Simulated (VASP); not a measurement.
# KLuS2 (R-3m) in VASP: notebook

Runs on KLuS2. Level: r2SCAN. Tasks: single point.

Everything below comes from runs of VASP 6.6.1. Logs are shortened: lines on timing, memory, paths and dates and some standing lists are left out, and cuts for length are marked.

### Step 1. The cell of the first run

It takes space group R-3m (No. 166, trigonal). The conventional cell has a = 3.711 Å, b = 3.711 Å, c = 20.424 Å, α = 90.00°, β = 90.00°, γ = 120.00°. Within 3.8 Å of K (site symmetry -3m) lie 6 S at 2.90 Å and 6 K at 3.71 Å. Within 3.4 Å of Lu (site symmetry -3m) lie 6 S at 2.59 Å. Within 3.4 Å of S (site symmetry 3m) lie 3 Lu at 2.59 Å and 3 K at 2.90 Å.

### Step 2. Single point, r2SCAN

POSCAR reads:

```
KLuS2
1.0
    1.8557400882      1.0714120395      6.8078799157
   -1.8557400882      1.0714120395      6.8078799157
    0.0000000000     -2.1428240789      6.8078799157
K Lu S
1 1 2
Direct
    0.0000000000      0.0000000000      0.0000000000
    0.5000000000      0.5000000000      0.5000000000
    0.2378434086      0.2378434086      0.2378434086
    0.7621565914      0.7621565914      0.7621565914
```

INCAR.step1 reads:

```
SYSTEM = KLuS2
  PREC = Accurate
  ENCUT = 520
  ISMEAR = 0
  SIGMA = 0.01
  LREAL = .False.
  LASPH = .True.
  NELM = 60
  NBANDS = 31
  GGA = PE
  ALGO = Normal
  EDIFF = 1E-4
  LWAVE = .True.
  LCHARG = .False.
```

INCAR.step2 reads:

```
SYSTEM = KLuS2
  PREC = Accurate
  ENCUT = 520
  EDIFF = 1E-6
  ISMEAR = 0
  SIGMA = 0.01
  LREAL = .False.
  LASPH = .True.
  NELM = 60
  ALGO = Normal
  ISIF = 2
  LWAVE = .False.
  LCHARG = .False.
  METAGGA = R2SCAN
  LMIXTAU = .True.
  NBANDS = 31
  ISTART = 1
```

KPOINTS reads:

```
Automatic mesh
0
Gamma
  8 8 8
  0 0 0
```

Potentials or basis: VASP PAW PBE potentials, release 64 (K_sv, Lu, S).

Started as:

```sh
$ cat potpaw_PBE.64/K_sv/POTCAR potpaw_PBE.64/Lu/POTCAR potpaw_PBE.64/S/POTCAR > POTCAR
$ cp INCAR.step1 INCAR
$ mpirun -np 1 vasp_std > vasp.out
$ cp INCAR.step2 INCAR
$ mpirun -np 1 vasp_std > vasp.out
```

OUTCAR:

```text
SYSTEM = KLuS2
   PREC = Accurate
   ENCUT = 520
   EDIFF = 1E-6
   ISMEAR = 0
   LREAL = .False.
   LASPH = .True.
   NELM = 60
   ISIF = 2
   METAGGA = R2SCAN
   ISTART = 1

 ion  position               nearest neighbor table
   1  0.000  0.000  0.000-   4 2.90   3 2.90   4 2.90   4 2.90   3 2.90   3 2.90
   2  0.500  0.500  0.500-   3 2.59   4 2.59   3 2.59   3 2.59   4 2.59   4 2.59
   3  0.238  0.238  0.238-   2 2.59   2 2.59   2 2.59   1 2.90   1 2.90   1 2.90
   4  0.762  0.762  0.762-   2 2.59   2 2.59   2 2.59   1 2.90   1 2.90   1 2.90

  LATTYP: Found a trigonal (rhomboedric) cell.
 ALAT       =     7.1371509708
 COS(alpha) =     0.8647882206

  Lattice vectors:

 A1 = (   1.8557400882,   1.0714120395,   6.8078799157)
 A2 = (  -1.8557400882,   1.0714120395,   6.8078799157)
 A3 = (   0.0000000000,  -2.1428240789,   6.8078799157)

Analysis of symmetry for initial positions (statically):
=====================================================================
 Subroutine PRICEL returns:
 Original cell was already a primitive cell.

 Routine SETGRP: Setting up the symmetry group for a
 trigonal (rhombohedral) supercell.

 Subroutine GETGRP returns: Found 12 space group operations
 (whereof 12 operations were pure point group operations)
 out of a pool of 12 trial point group operations.

The static configuration has the point symmetry D_3d.

Analysis of symmetry for dynamics (positions and initial velocities):
=====================================================================
 Subroutine PRICEL returns:
 Original cell was already a primitive cell.

 Routine SETGRP: Setting up the symmetry group for a
 trigonal (rhombohedral) supercell.

 Subroutine GETGRP returns: Found 12 space group operations
 (whereof 12 operations were pure point group operations)
 out of a pool of 12 trial point group operations.

The dynamic configuration has the point symmetry D_3d.

 Subroutine INISYM returns: Found 12 space group operations
 (whereof 12 operations are pure point group operations),
 and found     1 'primitive' translations

----------------------------------------------------------------------------------------

                                     Primitive cell

  volume of cell :      81.2151

  direct lattice vectors                    reciprocal lattice vectors
     1.855740088  1.071412039  6.807879916     0.269434283  0.155557956  0.048962869
[... 90 lines left out ...]
   EDIFF  = 0.1E-05   stopping-criterion for ELM
   LREAL  =      F    real-space projection
   EDIFFG = 0.1E-04   stopping-criterion for IOM
   NSW    =      0    number of steps for IOM
   IBRION =     -1    ionic relax: 0-MD 1-quasi-New 2-CG
   NFREE  =      0    steps in history (QN), initial steepest desc. (CG)
   ISIF   =      2    stress and relaxation
   ISYM   =      2    0-nonsym 1-usesym 2-fastsym
   POTIM  = 0.5000    time-step for ionic-motion
   TEBEG  =    0.0;   TEEND  =   0.0 temperature during run
   PSTRESS=    0.0 pullay stress
   NELECT =      46.0000    total number of electrons
   NUPDOWN=      -1.0000    fix difference up-down
   EMIN   =  10.00;   EMAX   =-10.00  energy-range for DOS
   EFERMI =   0.00;   METHOD = LEGACY
   ISMEAR =     0;   SIGMA  =   0.01  broadening in eV -4-tet -1-fermi 0-gaus
   EFERMI_NEDOS =   21; number of points for ismear=-14 and -15
   IALGO  =     38    algorithm
   IMIX   =      4    mixing-type and parameters
     AMIX     =   0.40;   BMIX     =  1.00
     AMIX_MAG =   1.60;   BMIX_MAG =  1.00
  volume/ion in A,a.u.               =      20.30       137.02
  Fermi-wavevector in a.u.,A,eV,Ry     =   1.354509  2.559651 24.962529  1.834694
  Thomas-Fermi vector in A             =   2.481674
   LORBIT       =      0    0 simple, 1 ext, 2 COOP (PROOUT), +10 PAW based schemes
   METAGGA = R2SCAN    functional components
   LHFCALC =     F    Hartree Fock is set to
   AEXX    =    0.0000 exact exchange contribution
   IVDW    =     0    specifies the selected vdW correction
   LEPSILON=     F    determine dielectric tensor
   LRPA    =     F    only Hartree local field effects (RPA)
 non-spin polarized calculation
 Gauss-broadening in eV      SIGMA  =   0.01
  energy-cutoff  :      520.00
  volume of cell :       81.22
 maximum number of plane-waves:      2202
 NGX is ok and might be reduce to    54
   NGX = 27   NGY = 27   NGZ = 27

 number of electron      46.0000002 magnetization

 Free energy of the ion-electron system (eV)
  ---------------------------------------------------
  ext. energy  EPLUGINS =         0.00000000
  ---------------------------------------------------
  free energy    TOTEN  =       -67.91499667 eV

  energy without entropy =      -67.91499667  energy(sigma->0) =      -67.91499667

 E-fermi :   2.9427     XC(G=0): -10.8909

 val. band max:        2.8940010478   @ k =   0.0000   0.0000   0.0000
 cond. band min:       4.9137868486   @ k =   0.5000   0.5000  -0.0000
 fundamental gap:      2.0197858008
 Fermi energy:         2.9426569734

 k-point     1 :       0.0000    0.0000    0.0000
  band No.  band energies     occupation
      1     -53.3568      2.00000
      2     -27.0829      2.00000
      3     -23.5212      2.00000
      4     -23.3572      2.00000
      5     -23.3572      2.00000
      6     -10.6464      2.00000
[... 805 lines left out ...]
     30      10.0061      0.00000
     31      11.0234      0.00000

 [... further k-points ...]

------------------------ aborting loop because EDIFF is reached ----------------------------------------

  FORCE on cell =-STRESS in cart. coord.  units (eV):
  Direction    XX          YY          ZZ          XY          YZ          ZX
  --------------------------------------------------------------------------------------
  -------------------------------------------------------------------------------------
  Total        7.8340970      7.8340970      7.8085280      0.0000000      0.0000000      0.0000000
  in kB      154.5477619    154.5477619    154.0433473      0.0000000      0.0000000      0.0000000
  external PRESSURE =     154.3796237 kB  Pullay stress =       0.0000000 kB

 VOLUME and BASIS-vectors are now :
 -----------------------------------------------------------------------------
  energy-cutoff  :      520.00
  volume of cell :       81.22
      direct lattice vectors                 reciprocal lattice vectors
     1.855740088  1.071412039  6.807879916     0.269434283  0.155557956  0.048962869
    -1.855740088  1.071412039  6.807879916    -0.269434283  0.155557956  0.048962869
     0.000000000 -2.142824079  6.807879916     0.000000000 -0.311115912  0.048962869

 POSITION                                       TOTAL-FORCE (eV/Angst)
 -----------------------------------------------------------------------------------
      0.00000      0.00000      0.00000        -0.000000      0.000000     -0.000000
      0.00000      0.00000     10.21182         0.000000      0.000000     -0.000000
      0.00000      0.00000      4.85763        -0.000000      0.000000      0.039761
      0.00000      0.00000     15.56601        -0.000000     -0.000000     -0.039761
 -----------------------------------------------------------------------------------
    total drift:                               -0.000000     -0.000000      0.000000

  FREE ENERGIE OF THE ION-ELECTRON SYSTEM (eV)
  ---------------------------------------------------
  free  energy   TOTEN  =       -67.9149966659 eV

  energy  without entropy=      -67.9149966659  energy(sigma->0) =      -67.91499667
```

OUTCAR.step1:

```text
SYSTEM = KLuS2
   PREC = Accurate
   ENCUT = 520
   ISMEAR = 0
   LREAL = .False.
   LASPH = .True.
[... 1046 lines left out ...]
      0.00000      0.00000     10.21182         0.000000      0.000000      0.000000
      0.00000      0.00000      4.85763         0.000000      0.000000      0.097343
      0.00000      0.00000     15.56601         0.000000     -0.000000     -0.097343
 -----------------------------------------------------------------------------------
    total drift:                               -0.000000     -0.000000      0.000000

  FREE ENERGIE OF THE ION-ELECTRON SYSTEM (eV)
  ---------------------------------------------------
  free  energy   TOTEN  =       -20.4139103696 eV

  energy  without entropy=      -20.4139103696  energy(sigma->0) =      -20.41391037
```

Run time: 20 min. Hardware: 1 thread of Intel Xeon 6975P-C (Granite Rapids), shared host; peak memory 0.54 GiB.

Results:

```yaml
Free_energy: -67.9150 eV
Pressure: 15.4 GPa
Largest_force: 0.040 eV/Å
Band_gap_on_the_k_mesh: 2.02 eV (least direct gap 2.92 eV)
```

Forces in eV/Å, atoms in the order of the input:
```
K    0.000  0.000  0.000
Lu   0.000  0.000  0.000
S    0.000  0.000  0.040
S    0.000  0.000 -0.040
```

Caveat: the cell stands under pressure; the PAW data sets were made with another functional, which shifts forces and pressure a little; spin-orbit coupling is left out, which moves the levels of the heavy elements. A k mesh can miss the band edges.

### Step 3. Single point, r2SCAN

This run uses another cell than the first one, of 21.35 Å³/atom.

POSCAR reads:

```
KLuS2
1.0
    1.8875153086      1.0897574715      6.9186875120
   -1.8875153086      1.0897574715      6.9186875120
    0.0000000000     -2.1795149430      6.9186875120
K Lu S
1 1 2
Direct
    0.0000000000      0.0000000000      0.0000000000
    0.5000000000      0.5000000000      0.5000000000
    0.2367514947      0.2367514947      0.2367514947
    0.7632485053      0.7632485053      0.7632485053
```

INCAR.step1 reads:

```
PREC     = Accurate       # precision mode
ENCUT    = 520            # plane-wave cutoff, eV
ISMEAR   = 0              # smearing method
SIGMA    = 0.01           # smearing width, eV
LREAL    = F              # projectors in reciprocal space
LASPH    = T              # aspherical terms in the spheres
NELM     = 80             # most SCF steps
NBANDS   = 31             # bands
GGA      = PE             # functional
ALGO     = Normal         # electronic algorithm
EDIFF    = 1E-4           # SCF threshold, eV
LWAVE    = T              # write WAVECAR
LCHARG   = F              # write CHGCAR
```

INCAR.step2 reads:

```
PREC     = Accurate       # precision mode
ENCUT    = 520            # plane-wave cutoff, eV
EDIFF    = 1E-6           # SCF threshold, eV
ISMEAR   = 0              # smearing method
SIGMA    = 0.01           # smearing width, eV
LREAL    = F              # projectors in reciprocal space
LASPH    = T              # aspherical terms in the spheres
NELM     = 80             # most SCF steps
ALGO     = Normal         # electronic algorithm
ISIF     = 2              # what is computed and relaxed
LWAVE    = F              # write WAVECAR
LCHARG   = F              # write CHGCAR
METAGGA  = R2SCAN         # meta-GGA
LMIXTAU  = T            
NBANDS   = 31             # bands
ISTART   = 1
```

KPOINTS reads:

```
regular mesh
0
Gamma
  8 8 8
```

Potentials or basis: VASP PAW PBE potentials, release 64 (K_sv, Lu, S).

Started as:

```sh
$ cat potpaw_PBE.64/K_sv/POTCAR potpaw_PBE.64/Lu/POTCAR potpaw_PBE.64/S/POTCAR > POTCAR
$ cp INCAR.step1 INCAR
$ mpirun -np 1 vasp_std > vasp.out
$ cp INCAR.step2 INCAR
$ mpirun -np 1 vasp_std > vasp.out
```

Run time: 21 min. Hardware: 1 thread of Intel Xeon 6975P-C (Granite Rapids), shared host; peak memory 0.53 GiB.

It converged, with:

* Free energy: -68.2509 eV
* Pressure: 10.3 GPa
* Largest force: 0.037 eV/Å
* Band gap on the k mesh: 2.23 eV (least direct gap 3.13 eV)

Forces in eV/Å, atoms in the order of the input:
```
K    0.000  0.000  0.000
Lu   0.000  0.000  0.000
S    0.000  0.000  0.037
S    0.000  0.000 -0.037
```

Levels at points of the mesh, in eV from the valence-band top:
```tsv
k point	band 19	band 20	band 21	band 22	band 23	band 24	band 25	band 26	band 27	band 28
(0.00, 0.00, 0.00)	-2.02	-2.02	-0.37	0.00	0.00	3.97	4.08	4.08	5.20	6.12
(0.50, 0.00, 0.00)	-2.87	-1.91	-1.82	-1.56	-1.06	2.87	5.12	6.39	6.67	7.84
(0.50, 0.50, 0.00)	-2.60	-2.14	-1.96	-1.05	-0.90	2.23	6.05	6.18	6.52	7.16
(0.50, 0.50, 0.50)	-1.94	-1.94	-1.37	-0.19	-0.19	4.20	4.20	4.36	5.31	7.01
```

Caveat: the cell stands under pressure; the PAW data sets were made with another functional, which shifts forces and pressure a little; spin-orbit coupling is left out, which moves the levels of the heavy elements. A k mesh can miss the band edges.

[end of part 1 of 2]
